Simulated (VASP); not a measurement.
# CdAg3 (Pm-3m) in VASP: further runs

CdAg3 is run at these levels: r2SCAN; tasks: single point.

All numbers are computed with VASP 6.6.1; they aren't measurements. Logs are shortened: lines on timing, memory, paths and dates and some standing lists are left out, and cuts for length are marked.

**1. The cell of the first run**

The structure is cubic, space group Pm-3m (No. 221). The conventional cell has a = 4.159 Å, b = 4.159 Å, c = 4.159 Å, α = 90.00°, β = 90.00°, γ = 90.00°. Cd (site symmetry m-3m) has 12 Ag at 2.94 Å within 3.9 Å. Ag (site symmetry 4/mmm) has 4 Cd at 2.94 Å and 8 Ag at 2.94 Å within 3.9 Å.

**2. Single point, r2SCAN**

File POSCAR:

```
CdAg3
1.0
    4.1594190000      0.0000000000      0.0000000000
    0.0000000000      4.1594190000      0.0000000000
    0.0000000000      0.0000000000      4.1594190000
Cd Ag
1 3
Direct
    0.0000000000      0.0000000000      0.0000000000
    0.0000000000      0.5000000000      0.5000000000
    0.5000000000      0.0000000000      0.5000000000
    0.5000000000      0.5000000000      0.0000000000
```

File INCAR.step1:

```
SYSTEM = CdAg3
ALGO = Normal
EDIFF = 1E-4
ENCUT = 520
GGA = PE
ISMEAR = 1
LASPH = .TRUE.
LCHARG = .FALSE.
LREAL = .FALSE.
LWAVE = .TRUE.
NBANDS = 30
NELM = 80
PREC = Accurate
SIGMA = 0.3
```

File INCAR.step2:

```
SYSTEM = CdAg3
ALGO = Normal
EDIFF = 1E-7
ENCUT = 520
ISIF = 2
ISMEAR = 1
ISTART = 1
LASPH = .TRUE.
LCHARG = .FALSE.
LMIXTAU = .TRUE.
LREAL = .FALSE.
LWAVE = .FALSE.
METAGGA = R2SCAN
NBANDS = 30
NELM = 80
PREC = Accurate
SIGMA = 0.3
```

File KPOINTS:

```
k-points
0
G
  7 7 7
  0 0 0
```

Potentials or basis: VASP PAW PBE potentials, release 64 (Cd, Ag).

Command:

```bash
$ cat potpaw_PBE.64/Cd/POTCAR potpaw_PBE.64/Ag/POTCAR > POTCAR
$ cp INCAR.step1 INCAR
$ mpirun -np 1 vasp_std > vasp.out
$ cp INCAR.step2 INCAR
$ mpirun -np 1 vasp_std > vasp.out
```

OUTCAR:

```text
SYSTEM = CdAg3
   EDIFF = 1E-7
   ENCUT = 520
   ISIF = 2
   ISMEAR = 1
   ISTART = 1
   LASPH = .TRUE.
   LREAL = .FALSE.
   METAGGA = R2SCAN
   NELM = 80
   PREC = Accurate

 ion  position               nearest neighbor table
   1  0.000  0.000  0.000-   2 2.94   3 2.94   4 2.94   2 2.94   3 2.94   2 2.94   4 2.94   2 2.94
                             3 2.94   4 2.94   3 2.94   4 2.94
   2  0.000  0.500  0.500-   1 2.94   3 2.94   4 2.94   1 2.94   4 2.94   1 2.94   3 2.94   1 2.94
                             3 2.94   4 2.94   4 2.94   3 2.94
   3  0.500  0.000  0.500-   1 2.94   2 2.94   4 2.94   1 2.94   4 2.94   2 2.94   4 2.94   4 2.94
                             1 2.94   2 2.94   1 2.94   2 2.94
   4  0.500  0.500  0.000-   1 2.94   2 2.94   3 2.94   2 2.94   3 2.94   1 2.94   3 2.94   3 2.94
                             1 2.94   2 2.94   2 2.94   1 2.94

  LATTYP: Found a simple cubic cell.
 ALAT       =     4.1594190000

  Lattice vectors:

 A1 = (   4.1594190000,   0.0000000000,   0.0000000000)
 A2 = (   0.0000000000,   4.1594190000,   0.0000000000)
 A3 = (   0.0000000000,   0.0000000000,   4.1594190000)

Analysis of symmetry for initial positions (statically):
=====================================================================
 Subroutine PRICEL returns:
 Original cell was already a primitive cell.

 Routine SETGRP: Setting up the symmetry group for a
 simple cubic supercell.

 Subroutine GETGRP returns: Found 48 space group operations
 (whereof 48 operations were pure point group operations)
 out of a pool of 48 trial point group operations.

The static configuration has the point symmetry O_h .

Analysis of symmetry for dynamics (positions and initial velocities):
=====================================================================
 Subroutine PRICEL returns:
 Original cell was already a primitive cell.

 Routine SETGRP: Setting up the symmetry group for a
 simple cubic supercell.

 Subroutine GETGRP returns: Found 48 space group operations
 (whereof 48 operations were pure point group operations)
 out of a pool of 48 trial point group operations.

The dynamic configuration has the point symmetry O_h .

 Subroutine INISYM returns: Found 48 space group operations
[... 91 lines left out ...]
   LNONCOLLINEAR =      F non collinear calculations
   LSORBIT =      F    spin-orbit coupling
   LASPH  =      T    aspherical Exc in radial PAW
   ENCUT  =  520.0 eV  38.22 Ry    6.18 a.u.   7.73  7.73  7.73*2*pi/ulx,y,z
   NELM   =     80;   NELMIN=  2; NELMDL=  0     # of ELM steps
   EDIFF  = 0.1E-06   stopping-criterion for ELM
   LREAL  =      F    real-space projection
   EDIFFG = 0.1E-05   stopping-criterion for IOM
   NSW    =      0    number of steps for IOM
   IBRION =     -1    ionic relax: 0-MD 1-quasi-New 2-CG
   NFREE  =      0    steps in history (QN), initial steepest desc. (CG)
   ISIF   =      2    stress and relaxation
   ISYM   =      2    0-nonsym 1-usesym 2-fastsym
   POTIM  = 0.5000    time-step for ionic-motion
   TEBEG  =    0.0;   TEEND  =   0.0 temperature during run
   PSTRESS=    0.0 pullay stress
   NELECT =      45.0000    total number of electrons
   NUPDOWN=      -1.0000    fix difference up-down
   EMIN   =  10.00;   EMAX   =-10.00  energy-range for DOS
   EFERMI =   0.00;   METHOD = LEGACY
   ISMEAR =     1;   SIGMA  =   0.30  broadening in eV -4-tet -1-fermi 0-gaus
   EFERMI_NEDOS =   21; number of points for ismear=-14 and -15
   IALGO  =     38    algorithm
   IMIX   =      4    mixing-type and parameters
     AMIX     =   0.40;   BMIX     =  1.00
     AMIX_MAG =   1.60;   BMIX_MAG =  1.00
  volume/ion in A,a.u.               =      17.99       121.40
  Fermi-wavevector in a.u.,A,eV,Ry     =   1.399952  2.645525 26.665572  1.959864
  Thomas-Fermi vector in A             =   2.522960
   LORBIT       =      0    0 simple, 1 ext, 2 COOP (PROOUT), +10 PAW based schemes
   METAGGA = R2SCAN    functional components
   LHFCALC =     F    Hartree Fock is set to
   AEXX    =    0.0000 exact exchange contribution
   IVDW    =     0    specifies the selected vdW correction
   LEPSILON=     F    determine dielectric tensor
   LRPA    =     F    only Hartree local field effects (RPA)
 non-spin polarized calculation
 Methfessel and Paxton  Order N= 1 SIGMA  =   0.30
  energy-cutoff  :      520.00
  volume of cell :       71.96
 maximum number of plane-waves:      1959
 NGX is ok and might be reduce to    32
   NGX = 15   NGY = 15   NGZ = 15

 number of electron      45.0000030 magnetization

 Free energy of the ion-electron system (eV)
  ---------------------------------------------------
  ext. energy  EPLUGINS =         0.00000000
  ---------------------------------------------------
  free energy    TOTEN  =       -84.32984983 eV

  energy without entropy =      -84.32173994  energy(sigma->0) =      -84.32714653

 E-fermi :   7.0143     XC(G=0): -12.7242

 val. band max:        6.9372401566   @ k =   0.4286   0.4286   0.2857
 cond. band min:       7.0435073805   @ k =   0.1429   0.1429   0.0000
 fundamental gap:      0.1062672239
 Fermi energy:         7.0142715166

 k-point     1 :       0.0000    0.0000    0.0000
  band No.  band energies     occupation
      1      -2.6610      2.00000
      2      -2.6610      2.00000
      3      -2.5333      2.00000
      4      -2.5333      2.00000
      5      -2.5333      2.00000
      6      -1.6040      2.00000
[... 649 lines left out ...]
     29      21.8075      0.00000
     30      21.8076      0.00000

------------------------ aborting loop because EDIFF is reached ----------------------------------------

  FORCE on cell =-STRESS in cart. coord.  units (eV):
  Direction    XX          YY          ZZ          XY          YZ          ZX
  --------------------------------------------------------------------------------------
  -------------------------------------------------------------------------------------
  Total       -0.0105829     -0.0105829     -0.0105829      0.0000000     -0.0000000      0.0000000
  in kB       -0.2356232     -0.2356232     -0.2356232      0.0000000     -0.0000000      0.0000000
  external PRESSURE =      -0.2356232 kB  Pullay stress =       0.0000000 kB

 VOLUME and BASIS-vectors are now :
 -----------------------------------------------------------------------------
  energy-cutoff  :      520.00
  volume of cell :       71.96
      direct lattice vectors                 reciprocal lattice vectors
     4.159419000  0.000000000  0.000000000     0.240418193  0.000000000  0.000000000
     0.000000000  4.159419000  0.000000000     0.000000000  0.240418193  0.000000000
     0.000000000  0.000000000  4.159419000     0.000000000  0.000000000  0.240418193

 POSITION                                       TOTAL-FORCE (eV/Angst)
 -----------------------------------------------------------------------------------
      0.00000      0.00000      0.00000         0.000000      0.000000      0.000000
      0.00000      2.07971      2.07971         0.000000      0.000000      0.000000
      2.07971      0.00000      2.07971         0.000000      0.000000      0.000000
      2.07971      2.07971      0.00000         0.000000      0.000000      0.000000
 -----------------------------------------------------------------------------------
    total drift:                                0.000000     -0.000000     -0.000000

  FREE ENERGIE OF THE ION-ELECTRON SYSTEM (eV)
  ---------------------------------------------------
  free  energy   TOTEN  =       -84.3298498266 eV

  energy  without entropy=      -84.3217399351  energy(sigma->0) =      -84.32714653
```

OUTCAR.step1:

```text
SYSTEM = CdAg3
   EDIFF = 1E-4
   ENCUT = 520
   GGA = PE
   ISMEAR = 1
[... 886 lines left out ...]
      0.00000      0.00000      0.00000         0.000000      0.000000      0.000000
      0.00000      2.07971      2.07971         0.000000      0.000000      0.000000
      2.07971      0.00000      2.07971         0.000000      0.000000      0.000000
      2.07971      2.07971      0.00000         0.000000      0.000000      0.000000
 -----------------------------------------------------------------------------------
    total drift:                                0.000000     -0.000000     -0.000000

  FREE ENERGIE OF THE ION-ELECTRON SYSTEM (eV)
  ---------------------------------------------------
  free  energy   TOTEN  =        -9.0468282544 eV

  energy  without entropy=       -9.0381164811  energy(sigma->0) =       -9.04392433
```

It took 49 s on 1 thread of Intel Xeon 6975P-C (Granite Rapids), shared host; peak memory 0.2 GiB.

Results:

```
Free energy            : -84.3298 eV
Pressure               : 0.0 GPa
Band gap on the k mesh : zero (an odd number of electrons rules out a gap without spin polarisation)
```

Caveat: so wide a smearing shifts energies and pressures; the PAW data sets were made with another functional, which shifts forces and pressure a little.

**3. Single point, r2SCAN**

POSCAR is that of step 2.

File INCAR.step1:

```
SYSTEM = CdAg3
PREC = Accurate
ENCUT = 520
ISMEAR = 1
SIGMA = 0.2
LREAL = .False.
LASPH = .True.
NELM = 100
NBANDS = 30
GGA = PE
ALGO = Normal
EDIFF = 1E-4
LWAVE = .True.
LCHARG = .False.
```

File INCAR.step2:

```
SYSTEM = CdAg3
PREC = Accurate
ENCUT = 520
EDIFF = 1E-6
ISMEAR = 1
SIGMA = 0.2
LREAL = .False.
LASPH = .True.
NELM = 100
ALGO = Normal
ISIF = 2
LWAVE = .False.
LCHARG = .False.
METAGGA = R2SCAN
LMIXTAU = .True.
NBANDS = 30
ISTART = 1
```

File KPOINTS:

```
Automatic mesh
0
Gamma
  7 7 7
  0 0 0
```

Potentials or basis: VASP PAW PBE potentials, release 64 (Cd, Ag).

Command:

```bash
$ cat potpaw_PBE.64/Cd/POTCAR potpaw_PBE.64/Ag/POTCAR > POTCAR
$ cp INCAR.step1 INCAR
$ mpirun -np 1 vasp_std > vasp.out
$ cp INCAR.step2 INCAR
$ mpirun -np 1 vasp_std > vasp.out
```

OUTCAR:

```text
SYSTEM = CdAg3
   PREC = Accurate
   ENCUT = 520
   EDIFF = 1E-6
   ISMEAR = 1
   LREAL = .False.
   LASPH = .True.
   NELM = 100
   ISIF = 2
   METAGGA = R2SCAN
   ISTART = 1

 ion  position               nearest neighbor table
   1  0.000  0.000  0.000-   2 2.94   3 2.94   4 2.94   2 2.94   3 2.94   2 2.94   4 2.94   2 2.94
                             3 2.94   4 2.94   3 2.94   4 2.94
   2  0.000  0.500  0.500-   1 2.94   3 2.94   4 2.94   1 2.94   4 2.94   1 2.94   3 2.94   1 2.94
                             3 2.94   4 2.94   4 2.94   3 2.94
   3  0.500  0.000  0.500-   1 2.94   2 2.94   4 2.94   1 2.94   4 2.94   2 2.94   4 2.94   4 2.94
                             1 2.94   2 2.94   1 2.94   2 2.94
   4  0.500  0.500  0.000-   1 2.94   2 2.94   3 2.94   2 2.94   3 2.94   1 2.94   3 2.94   3 2.94
                             1 2.94   2 2.94   2 2.94   1 2.94

  LATTYP: Found a simple cubic cell.
 ALAT       =     4.1594190000

  Lattice vectors:

 A1 = (   4.1594190000,   0.0000000000,   0.0000000000)
 A2 = (   0.0000000000,   4.1594190000,   0.0000000000)
 A3 = (   0.0000000000,   0.0000000000,   4.1594190000)

[... 171 lines left out ...]

  energy without entropy =      -84.32677183  energy(sigma->0) =      -84.32774514

 E-fermi :   6.9983     XC(G=0): -12.7250

 val. band max:        6.9363630421   @ k =   0.4286   0.4286   0.2857
 cond. band min:       7.0433413881   @ k =   0.1429   0.1429   0.0000
 fundamental gap:      0.1069783460
 Fermi energy:         6.9983125556

 k-point     1 :       0.0000    0.0000    0.0000
  band No.  band energies     occupation
      1      -2.6628      2.00000
      2      -2.6628      2.00000
      3      -2.5350      2.00000
      4      -2.5350      2.00000
      5      -2.5350      2.00000
      6      -1.6049      2.00000
[... 649 lines left out ...]
     29      21.8062      0.00000
     30      21.8063      0.00000

------------------------ aborting loop because EDIFF is reached ----------------------------------------

  FORCE on cell =-STRESS in cart. coord.  units (eV):
  Direction    XX          YY          ZZ          XY          YZ          ZX
  --------------------------------------------------------------------------------------
  -------------------------------------------------------------------------------------
  Total       -0.0313207     -0.0313207     -0.0313207     -0.0000000      0.0000000     -0.0000000
  in kB       -0.6973383     -0.6973383     -0.6973383     -0.0000000      0.0000000     -0.0000000
  external PRESSURE =      -0.6973383 kB  Pullay stress =       0.0000000 kB

 VOLUME and BASIS-vectors are now :
 -----------------------------------------------------------------------------
  energy-cutoff  :      520.00
  volume of cell :       71.96
      direct lattice vectors                 reciprocal lattice vectors
     4.159419000  0.000000000  0.000000000     0.240418193  0.000000000  0.000000000
     0.000000000  4.159419000  0.000000000     0.000000000  0.240418193  0.000000000
     0.000000000  0.000000000  4.159419000     0.000000000  0.000000000  0.240418193

 POSITION                                       TOTAL-FORCE (eV/Angst)
 -----------------------------------------------------------------------------------
      0.00000      0.00000      0.00000         0.000000      0.000000      0.000000
      0.00000      2.07971      2.07971         0.000000      0.000000      0.000000
      2.07971      0.00000      2.07971         0.000000      0.000000      0.000000
      2.07971      2.07971      0.00000         0.000000      0.000000      0.000000
 -----------------------------------------------------------------------------------
    total drift:                                0.000000     -0.000000     -0.000000

  FREE ENERGIE OF THE ION-ELECTRON SYSTEM (eV)
  ---------------------------------------------------
  free  energy   TOTEN  =       -84.3282317968 eV

  energy  without entropy=      -84.3267718312  energy(sigma->0) =      -84.32774514
```

OSZICAR.step1:

```text
N       E                     dE             d eps       ncg     rms          rms(c)
DAV:   1     0.323514532644E+03    0.32351E+03   -0.23700E+04  1200   0.149E+03
DAV:   2    -0.212468589920E+01   -0.32564E+03   -0.31029E+03  1254   0.365E+02
DAV:   3    -0.985537819445E+01   -0.77307E+01   -0.76938E+01  1374   0.645E+01
DAV:   4    -0.988150613848E+01   -0.26128E-01   -0.26126E-01  1290   0.361E+00
DAV:   5    -0.988172317174E+01   -0.21703E-03   -0.21703E-03  1362   0.344E-01    0.938E+00
DAV:   6    -0.909485519374E+01    0.78687E+00   -0.25393E+00  1284   0.133E+01    0.621E+00
DAV:   7    -0.905551443998E+01    0.39341E-01   -0.58804E-02  1320   0.253E+00    0.366E+00
DAV:   8    -0.904516132620E+01    0.10353E-01   -0.19188E-02  1350   0.104E+00    0.207E-01
DAV:   9    -0.904496955263E+01    0.19177E-03   -0.17699E-03  1302   0.426E-01    0.141E-01
DAV:  10    -0.904498096244E+01   -0.11410E-04   -0.14666E-04  1028   0.912E-02
   1 F= -.90449810E+01 E0= -.90443316E+01  d E =-.194802E-02
```

Wall time 50 s (1 thread of Intel Xeon 6975P-C (Granite Rapids), shared host); peak memory 0.2 GiB.

What came out:

```
Free energy            : -84.3282 eV
Pressure               : -0.1 GPa
Band gap on the k mesh : zero (an odd number of electrons rules out a gap without spin polarisation)
```

Caveat: the PAW data sets were made with another functional, which shifts forces and pressure a little.

**4. Single point, r2SCAN**

POSCAR is that of step 3.

File INCAR.step1:

```
PREC = Accurate
ENCUT = 520
ISMEAR = 1
SIGMA = 0.1
LREAL = F
LASPH = T
NELM = 60
NBANDS = 30
GGA = PE
ALGO = Normal
EDIFF = 1E-4
LWAVE = T
LCHARG = F
```

File INCAR.step2:

```
PREC = Accurate
ENCUT = 520
EDIFF = 1E-6
ISMEAR = 1
SIGMA = 0.1
LREAL = F
LASPH = T
NELM = 60
ALGO = Normal
ISIF = 2
LWAVE = F
LCHARG = F
METAGGA = R2SCAN
LMIXTAU = T
NBANDS = 30
ISTART = 1
```

File KPOINTS:

```
Automatic mesh
0
Gamma
  7 7 7
```

Command:

```bash
$ cat potpaw_PBE.64/Cd/POTCAR potpaw_PBE.64/Ag/POTCAR > POTCAR
$ cp INCAR.step1 INCAR
$ mpirun -np 1 vasp_std > vasp.out
$ cp INCAR.step2 INCAR
$ mpirun -np 1 vasp_std > vasp.out
```

Wall time 50 s (1 thread of Intel Xeon 6975P-C (Granite Rapids), shared host); peak memory 0.2 GiB.

Results (log left out):

| Item | Value |
| --- | --- |
| Free energy | -84.3280 eV |
| Pressure | 0.0 GPa |
| Band gap on the k mesh | zero (an odd number of electrons rules out a gap without spin polarisation) |

Levels at points of the mesh, in eV from the Fermi level:
```tsv
k point	band 19	band 20	band 21	band 22	band 23	band 24	band 25	band 26
(0.00, 0.00, 0.00)	-3.40	-3.40	-3.40	0.81	0.81	0.81	4.99	5.61
```

Caveat: the PAW data sets were made with another functional, which shifts forces and pressure a little.

**5. Single point, r2SCAN**

POSCAR is that of step 4.

File INCAR.step1:

```
SYSTEM = CdAg3
  PREC = Accurate
  ENCUT = 520
  ISMEAR = 1
  SIGMA = 0.05
  LREAL = .False.
  LASPH = .True.
  NELM = 60
  NBANDS = 30
  GGA = PE
  ALGO = Normal
  EDIFF = 1E-4
  LWAVE = .True.
  LCHARG = .False.
```

File INCAR.step2:

```
SYSTEM = CdAg3
  PREC = Accurate
  ENCUT = 520
  EDIFF = 1E-7
  ISMEAR = 1
  SIGMA = 0.05
  LREAL = .False.
  LASPH = .True.
  NELM = 60
  ALGO = Normal
  ISIF = 2
  LWAVE = .False.
  LCHARG = .False.
  METAGGA = R2SCAN
  LMIXTAU = .True.
  NBANDS = 30
  ISTART = 1
```

File KPOINTS:

```
Automatic mesh
0
Gamma
  7 7 7
  0 0 0
```

Command:

```bash
$ cat potpaw_PBE.64/Cd/POTCAR potpaw_PBE.64/Ag/POTCAR > POTCAR
$ cp INCAR.step1 INCAR
$ mpirun -np 1 vasp_std > vasp.out
$ cp INCAR.step2 INCAR
$ mpirun -np 1 vasp_std > vasp.out
```

Wall time 48 s (1 thread of Intel Xeon 6975P-C (Granite Rapids), shared host); peak memory 0.2 GiB.

It converged, with:

```yaml
Free_energy: -84.3278 eV
Pressure: 0.0 GPa
Band_gap_on_the_k_mesh: zero (an odd number of electrons rules out a gap without spin polarisation)
```

Levels at points of the mesh, in eV from the Fermi level:
| k point | band 20 | band 21 | band 22 | band 23 | band 24 | band 25 |
| --- | --- | --- | --- | --- | --- | --- |
| (0.00, 0.00, 0.00) | -3.38 | -3.38 | 0.83 | 0.83 | 0.83 | 5.01 |

Caveat: the PAW data sets were made with another functional, which shifts forces and pressure a little.

**6. Summary**

```csv
smearing,gap on the mesh (eV),pressure (GPa)
methfessel-paxton 0.3 eV,none,0.0
methfessel-paxton 0.2 eV,none,-0.1
methfessel-paxton 0.1 eV,none,0.0
methfessel-paxton 0.05 eV,none,0.0
```

Alike in all rows: task single point; level r2SCAN; potentials or basis VASP PAW PBE potentials, release 64 (Cd, Ag); no spin polarisation; cell as given; k mesh 7 × 7 × 7; cutoff (eV) 520.

Caveats: the PAW data sets were made with another functional, which shifts forces and pressure a little; so wide a smearing shifts energies and pressures (at least some runs).

Total energies depend on the potentials used, so only differences within one code and one set of settings carry meaning.
